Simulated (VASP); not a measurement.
# Li3CuOF3 (P4/mmm) in VASP: electric field gradients with PBEsol+U

Aim: the electric field gradients of Li3CuOF3 with PBEsol+U.

Everything below comes from runs of VASP 6.6.1. Logs are shortened: lines on timing, memory, paths and dates and some standing lists are left out, and cuts for length are marked.

**1. The cell of the first run**

It takes space group P4/mmm (No. 123, tetragonal). The conventional cell has a = 2.824 Å, b = 2.824 Å, c = 9.054 Å, α = 90.00°, β = 90.00°, γ = 90.00°. Within 2.6 Å of Cu (site symmetry 4/mmm) lie 4 O at 2.00 Å and 2 F at 2.46 Å. F (site symmetry 4mm) has 5 Li at 2.00 to 2.07 Å and 1 Cu at 2.46 Å within 2.6 Å. Within 2.6 Å of F (site symmetry 4/mmm) lie 6 Li at 2.00 to 2.09 Å. Within 2.6 Å of O (site symmetry 4/mmm) lie 4 Cu at 2.00 Å and 2 Li at 2.43 Å. Within 2.6 Å of Li (site symmetry 4mm) lie 5 F at 2.00 to 2.09 Å and 1 O at 2.43 Å. Li (site symmetry 4/mmm) has 6 F at 2.00 to 2.07 Å within 2.6 Å.

**2. Electric field gradients, PBEsol+U, collinear spin**

Contents of INCAR:

```
SYSTEM = Li3CuOF3
  ALGO = Normal
  EDIFF = 1E-8
  ENCUT = 520
  GGA = PS
  ISIF = 2
  ISMEAR = -1
  ISPIN = 2
  KPAR = 4
  LASPH = .TRUE.
  LCHARG = .FALSE.
  LDAU = .TRUE.
  LDAUJ = 0 0 0 0
  LDAUL = 2 -1 -1 -1
  LDAUPRINT = 1
  LDAUTYPE = 2
  LDAUU = 6 0 0 0
  LEFG = .TRUE.
  LMAXMIX = 4
  LORBIT = 11
  LREAL = Auto
  LWAVE = .FALSE.
  MAGMOM = 1 1 0 0 0 0 0 0 0 0 0 0 0 0 0 0
  NBANDS = 65
  NELM = 150
  PREC = Accurate
  SIGMA = 0.02
```

Contents of KPOINTS:

```
k-points
0
G
  4 8 3
  0 0 0
```

Contents of POSCAR:

```
Li3CuOF3
1.0
    5.6477040000      0.0000000000      0.0000000000
    0.0000000000      2.8238520000      0.0000000000
    0.0000000000      0.0000000000      9.0537530000
Cu F O Li
2 6 2 6
Direct
    0.0000000000      0.0000000000      0.0000000000
    0.5000000000      0.0000000000      0.0000000000
    0.0000000000      0.0000000000      0.7288188490
    0.5000000000      0.0000000000      0.7288188490
    0.2500000000      0.5000000000      0.5000000000
    0.7500000000      0.5000000000      0.5000000000
    0.0000000000      0.0000000000      0.2711811510
    0.5000000000      0.0000000000      0.2711811510
    0.2500000000      0.5000000000      0.0000000000
    0.7500000000      0.5000000000      0.0000000000
    0.2500000000      0.5000000000      0.7313373972
    0.7500000000      0.5000000000      0.7313373972
    0.0000000000      0.0000000000      0.5000000000
    0.5000000000      0.0000000000      0.5000000000
    0.2500000000      0.5000000000      0.2686626028
    0.7500000000      0.5000000000      0.2686626028
```

Potentials or basis: VASP PAW PBE potentials, release 64 (Cu, F, O, Li_sv).

Launch:

```bash
$ cat potpaw_PBE.64/Cu/POTCAR potpaw_PBE.64/F/POTCAR potpaw_PBE.64/O/POTCAR potpaw_PBE.64/Li_sv/POTCAR > POTCAR
$ mpirun -np 4 vasp_std > vasp.out
```

OUTCAR:

```text
SYSTEM = Li3CuOF3
   EDIFF = 1E-8
   ENCUT = 520
   GGA = PS
   ISIF = 2
   ISMEAR = -1
   ISPIN = 2
   LASPH = .TRUE.
   LORBIT = 11
   LREAL = Auto
   NELM = 150
   PREC = Accurate

 ion  position               nearest neighbor table
   1  0.000  0.000  0.000-   9 2.00  10 2.00   9 2.00  10 2.00
   2  0.500  0.000  0.000-   9 2.00  10 2.00   9 2.00  10 2.00
   3  0.000  0.000  0.729-  11 2.00  12 2.00  11 2.00  12 2.00  13 2.07
   4  0.500  0.000  0.729-  11 2.00  12 2.00  11 2.00  12 2.00  14 2.07
   5  0.250  0.500  0.500-  13 2.00  14 2.00  13 2.00  14 2.00  11 2.09  15 2.09
   6  0.750  0.500  0.500-  13 2.00  14 2.00  13 2.00  14 2.00  12 2.09  16 2.09
   7  0.000  0.000  0.271-  15 2.00  16 2.00  15 2.00  16 2.00  13 2.07
   8  0.500  0.000  0.271-  15 2.00  16 2.00  15 2.00  16 2.00  14 2.07
   9  0.250  0.500  0.000-   1 2.00   2 2.00   1 2.00   2 2.00
  10  0.750  0.500  0.000-   1 2.00   2 2.00   1 2.00   2 2.00
  11  0.250  0.500  0.731-   3 2.00   4 2.00   3 2.00   4 2.00   5 2.09
  12  0.750  0.500  0.731-   3 2.00   4 2.00   3 2.00   4 2.00   6 2.09
  13  0.000  0.000  0.500-   5 2.00   6 2.00   5 2.00   6 2.00   3 2.07   7 2.07
  14  0.500  0.000  0.500-   5 2.00   6 2.00   5 2.00   6 2.00   4 2.07   8 2.07
  15  0.250  0.500  0.269-   7 2.00   8 2.00   7 2.00   8 2.00   5 2.09
  16  0.750  0.500  0.269-   7 2.00   8 2.00   7 2.00   8 2.00   6 2.09

  LATTYP: Found a simple orthorhombic cell.
 ALAT       =     2.8238520000
 B/A-ratio  =     2.0000000000
 C/A-ratio  =     3.2061712158

  Lattice vectors:

 A1 = (   0.0000000000,  -2.8238520000,   0.0000000000)
 A2 = (   5.6477040000,   0.0000000000,   0.0000000000)
 A3 = (   0.0000000000,   0.0000000000,   9.0537530000)

Analysis of symmetry for initial positions (statically):
=====================================================================
 Subroutine PRICEL returns following result:

  LATTYP: Found a simple tetragonal cell.
 ALAT       =     2.8238520000
 C/A-ratio  =     3.2061712158
[... 12 lines left out ...]
 Subroutine GETGRP returns: Found  8 space group operations
 (whereof  8 operations were pure point group operations)
 out of a pool of  8 trial point group operations.

The static configuration has the point symmetry D_2h.

Analysis of symmetry for dynamics (positions and initial velocities):
=====================================================================
 Subroutine PRICEL returns following result:

  LATTYP: Found a simple tetragonal cell.
 ALAT       =     2.8238520000
 C/A-ratio  =     3.2061712158
[... 12 lines left out ...]
 Subroutine GETGRP returns: Found  8 space group operations
 (whereof  8 operations were pure point group operations)
 out of a pool of  8 trial point group operations.

The dynamic configuration has the point symmetry D_2h.

Analysis of structural, dynamic, and magnetic symmetry:
=====================================================================
 Subroutine PRICEL returns following result:

  LATTYP: Found a simple tetragonal cell.
 ALAT       =     2.8238520000
 C/A-ratio  =     3.2061712158
[... 12 lines left out ...]
 Subroutine GETGRP returns: Found  8 space group operations
 (whereof  8 operations were pure point group operations)
 out of a pool of  8 trial point group operations.

The overall configuration has the point symmetry D_2h.

 Subroutine INISYM returns: Found  8 space group operations
 (whereof  8 operations are pure point group operations),
 and found     2 'primitive' translations

----------------------------------------------------------------------------------------

                                     Primitive cell

  volume of cell :      72.1959

  direct lattice vectors                    reciprocal lattice vectors
     2.823852000  0.000000000  0.000000000     0.354126208  0.000000000  0.000000000
     0.000000000  2.823852000  0.000000000     0.000000000  0.354126208  0.000000000
     0.000000000  0.000000000  9.053753000     0.000000000  0.000000000  0.110451434

  length of vectors
     2.823852000  2.823852000  9.053753000     0.354126208  0.354126208  0.110451434

  position of ions in fractional coordinates (direct lattice)
     0.000000000  0.000000000  0.000000000
     0.000000000  0.000000000  0.728818849
     0.500000000  0.500000000  0.500000000
     0.000000000  0.000000000  0.271181151
     0.500000000  0.500000000  0.000000000
     0.500000000  0.500000000  0.731337397
     0.000000000  0.000000000  0.500000000
     0.500000000  0.500000000  0.268662603

  ion indices of the primitive-cell ions
   primitive index   ion index
[... 180 lines left out ...]
  o =  0.9771  v =  0.0000 -1.0000 -0.0000 -0.0000 -0.0000  0.0000  0.0000  0.0000  0.0000  0.0000      0.0000  0.0000  0.0000  0.0000  0.0000  0.0000  0.0000  0.0000  0.0000  0.0000
  o =  0.9780  v =  0.0000  0.0000  0.0000  0.0000  0.0000  0.0000 -0.0000  1.0000  0.0000 -0.0003      0.0000  0.0000  0.0000  0.0000  0.0000  0.0000  0.0000  0.0000  0.0000  0.0000
  o =  0.9816  v =  0.0000  0.0000  0.0000  0.0000  0.0000  0.0000  0.0000 -0.0003  0.0000 -1.0000      0.0000  0.0000  0.0000  0.0000  0.0000  0.0000  0.0000  0.0000  0.0000  0.0000
  o =  0.9818  v =  0.0000 -0.0000  1.0000  0.0000 -0.0010  0.0000  0.0000  0.0000  0.0000  0.0000      0.0000  0.0000  0.0000  0.0000  0.0000  0.0000  0.0000  0.0000  0.0000  0.0000
  o =  0.9821  v =  0.0000  0.0000 -0.0010 -0.0000 -1.0000  0.0000  0.0000  0.0000  0.0000  0.0000      0.0000  0.0000  0.0000  0.0000  0.0000  0.0000  0.0000  0.0000  0.0000  0.0000
  o =  1.0217  v =  1.0000  0.0000  0.0000  0.0000  0.0000  0.0000  0.0000  0.0000  0.0000  0.0000      0.0000  0.0000  0.0000  0.0000  0.0000  0.0000  0.0000  0.0000  0.0000  0.0000

 number of electron      94.0000021 magnetization       1.9374913

 Free energy of the ion-electron system (eV)
  ---------------------------------------------------
  ext. energy  EPLUGINS =         0.00000000
  ---------------------------------------------------
  free energy    TOTEN  =       -76.27701728 eV

  energy without entropy =      -76.27615084  energy(sigma->0) =      -76.27658406

 E-fermi :   2.3502     XC(G=0): -10.5455

 val. band max:        2.3501749716   @ k =   0.0000   0.0000   0.3333
 cond. band min:       2.3501889180   @ k =   0.0000   0.5000   0.0000
 fundamental gap:      0.0000139464
 Fermi energy:         2.3501794407

 spin component 1

 k-point     1 :       0.0000    0.0000    0.0000
  band No.  band energies     occupation
      1     -40.7916      1.00000
      2     -40.7882      1.00000
      3     -40.7639      1.00000
      4     -40.7636      1.00000
      5     -40.6082      1.00000
      6     -40.5864      1.00000
[... 2969 lines left out ...]
     58      13.5639      0.00000
     59      14.4557      0.00000

 [... further k-points ...]

 [bands above 59 left out]

------------------------ aborting loop because EDIFF is reached ----------------------------------------

  FORCE on cell =-STRESS in cart. coord.  units (eV):
  Direction    XX          YY          ZZ          XY          YZ          ZX
  --------------------------------------------------------------------------------------
  -------------------------------------------------------------------------------------
  Total       -5.2868795     -5.2871221     -3.7154479      0.0000000      0.0000000      0.0000000
  in kB      -58.6634361    -58.6661279    -41.2267651      0.0000000      0.0000000      0.0000000
  external PRESSURE =     -52.8521097 kB  Pullay stress =       0.0000000 kB

 VOLUME and BASIS-vectors are now :
 -----------------------------------------------------------------------------
  energy-cutoff  :      520.00
  volume of cell :      144.39
      direct lattice vectors                 reciprocal lattice vectors
     5.647704000  0.000000000  0.000000000     0.177063104  0.000000000  0.000000000
     0.000000000  2.823852000  0.000000000     0.000000000  0.354126208  0.000000000
     0.000000000  0.000000000  9.053753000     0.000000000  0.000000000  0.110451434

 POSITION                                       TOTAL-FORCE (eV/Angst)
 -----------------------------------------------------------------------------------
      0.00000      0.00000      0.00000        -0.000000     -0.000000      0.000000
      2.82385      0.00000      0.00000        -0.000000     -0.000000      0.000000
      0.00000      0.00000      6.59855        -0.000000     -0.000000      0.065344
      2.82385      0.00000      6.59855        -0.000000     -0.000000      0.065344
      1.41193      1.41193      4.52688        -0.000000      0.000000      0.000000
      4.23578      1.41193      4.52688         0.000000      0.000000      0.000000
[... 8 lines left out ...]
      1.41193      1.41193      2.43240        -0.000000     -0.000000      0.018938
      4.23578      1.41193      2.43240         0.000000     -0.000000      0.018938
 -----------------------------------------------------------------------------------
    total drift:                                0.000000      0.000000     -0.000000

  FREE ENERGIE OF THE ION-ELECTRON SYSTEM (eV)
  ---------------------------------------------------
  free  energy   TOTEN  =       -76.2770172807 eV

  energy  without entropy=      -76.2761508363  energy(sigma->0) =      -76.27658406

 Electric field gradients (V/A^2)
---------------------------------------------------------------------
 ion       V_xx      V_yy      V_zz      V_xy      V_xz      V_yz
---------------------------------------------------------------------
   1     101.256   101.266  -202.522    -0.000    -0.000     0.000
   2     101.256   101.266  -202.522     0.000     0.000     0.000
   3      -3.850    -3.869     7.719    -0.000     0.000     0.000
   4      -3.850    -3.869     7.719    -0.000    -0.000     0.000
   5      -1.057    -1.084     2.141    -0.000     0.000     0.000
   6      -1.057    -1.084     2.141    -0.000     0.000     0.000
[... 8 lines left out ...]
  15      -0.223    -0.229     0.452    -0.000    -0.000     0.000
  16      -0.223    -0.229     0.452     0.000     0.000     0.000
---------------------------------------------------------------------

 Electric field gradients after diagonalization (V/A^2)
 (convention: |V_zz| > |V_xx| > |V_yy|)
----------------------------------------------------------------------
 ion       V_xx      V_yy      V_zz     asymmetry (V_yy - V_xx)/ V_zz
----------------------------------------------------------------------
   1     101.266   101.256  -202.522       0.000
   2     101.266   101.256  -202.522       0.000
   3      -3.869    -3.850     7.719       0.002
   4      -3.869    -3.850     7.719       0.002
   5      -1.084    -1.057     2.141       0.013
   6      -1.084    -1.057     2.141       0.013
[... 8 lines left out ...]
  15      -0.229    -0.223     0.452       0.013
  16      -0.229    -0.223     0.452       0.013
----------------------------------------------------------------------

           NMR quadrupolar parameters

 Cq : quadrupolar parameter    Cq=e*Q*V_zz/h
 eta: asymmetry parameters     (V_yy - V_xx)/ V_zz
 Q  : nuclear electric quadrupole moment in mb (millibarn)
----------------------------------------------------------------------
 ion       Cq(MHz)       eta       Q (mb)
----------------------------------------------------------------------
   1      -0.490       0.000       1.000
   2      -0.490       0.000       1.000
   3       0.019       0.002       1.000
   4       0.019       0.002       1.000
   5       0.005       0.013       1.000
   6       0.005       0.013       1.000
[... 8 lines left out ...]
  15       0.001       0.013       1.000
  16       0.001       0.013       1.000
----------------------------------------------------------------------

 total charge

# of ion       s       p       d       tot
------------------------------------------
    1        0.337   0.357   9.130   9.824
    2        0.337   0.357   9.130   9.824
    3        1.728   4.378   0.000   6.106
    4        1.728   4.378   0.000   6.106
    5        1.726   4.391   0.000   6.117
    6        1.726   4.391   0.000   6.117
[... 8 lines left out ...]
   15        2.015   0.049   0.000   2.064
   16        2.015   0.049   0.000   2.064
--------------------------------------------------
tot         26.207  34.173  18.260  78.641

 magnetization (x)

# of ion       s       p       d       tot
------------------------------------------
    1        0.009   0.011   0.729   0.749
    2        0.009   0.011   0.729   0.749
    3       -0.000   0.001   0.000   0.001
    4       -0.000   0.001   0.000   0.001
    5       -0.000   0.000   0.000   0.000
    6       -0.000   0.000   0.000   0.000
[... 8 lines left out ...]
   15       -0.000  -0.000   0.000  -0.000
   16       -0.000  -0.000   0.000  -0.000
--------------------------------------------------
tot          0.053   0.387   1.457   1.898
```

It took 8.8 min on 4 MPI ranks of Intel Xeon Platinum 8259CL at 2.50GHz (Skylake/Cascade Lake), shared host; peak memory 0.54 GiB.

What came out:

| Quantity | Value |
| --- | --- |
| Free energy | -76.2770 eV |
| Largest force | 0.065 eV/Å |
| Net moment | 1.94 μB per cell |
| Site moments | Cu +0.75; F +0.00; O +0.20; Li -0.00 μB |
| Largest electric field gradient by atom | Cu -202.5; F +7.7, +2.1 (each value once); O -88.0; Li +0.5, +0.3 (each value once) V/Å² |
| Valence electrons inside the program's atomic spheres | Cu 9.82; F 6.11, 6.12 (each value once); O 4.97; Li 2.06, 2.07 (each value once) |

Forces on the atoms (eV/Å):
```
Cu   0.000  0.000  0.000
Cu   0.000  0.000  0.000
F    0.000  0.000  0.065
F    0.000  0.000  0.065
F    0.000  0.000  0.000
F    0.000  0.000  0.000
F    0.000  0.000 -0.065
F    0.000  0.000 -0.065
O    0.000  0.000  0.000
O    0.000  0.000  0.000
Li   0.000  0.000 -0.019
Li   0.000  0.000 -0.019
Li   0.000  0.000  0.000
Li   0.000  0.000  0.000
Li   0.000  0.000  0.019
Li   0.000  0.000  0.019
```

Electric field gradients, principal values (V/Å²):
```
 atom    least   middle  greatest (by size)
 1 Cu  101.256  101.266            -202.522
 2 Cu  101.256  101.266            -202.522
  3 F   -3.850   -3.869               7.719
  4 F   -3.850   -3.869               7.719
  5 F   -1.057   -1.084               2.141
  6 F   -1.057   -1.084               2.141
  7 F   -3.850   -3.869               7.719
  8 F   -3.850   -3.869               7.719
  9 O   43.993   44.000             -87.993
 10 O   43.993   44.000             -87.993
11 Li   -0.223   -0.229               0.452
12 Li   -0.223   -0.229               0.452
13 Li   -0.129   -0.134               0.263
14 Li   -0.129   -0.134               0.263
15 Li   -0.223   -0.229               0.452
16 Li   -0.223   -0.229               0.452
```

Eigenvalues of the final occupation matrices:
```
    site  spin  trace               eigenvalues
site 1 d     1   4.94  0.98 0.98 0.98 0.98 1.02
site 1 d     2   4.21  0.30 0.98 0.98 0.98 0.98
site 2 d     1   4.94  0.98 0.98 0.98 0.98 1.02
site 2 d     2   4.21  0.30 0.98 0.98 0.98 0.98
```

Caveat: the cutoff is under 1.25 times the usual one of these potentials, so pressure, stress and relaxed cells hold a basis-set (Pulay) error; without QUAD_EFG the Cq values of the log hold for a quadrupole moment of 1 mb, not for the nuclei; the PAW data sets were made with another functional, which shifts forces and pressure a little.
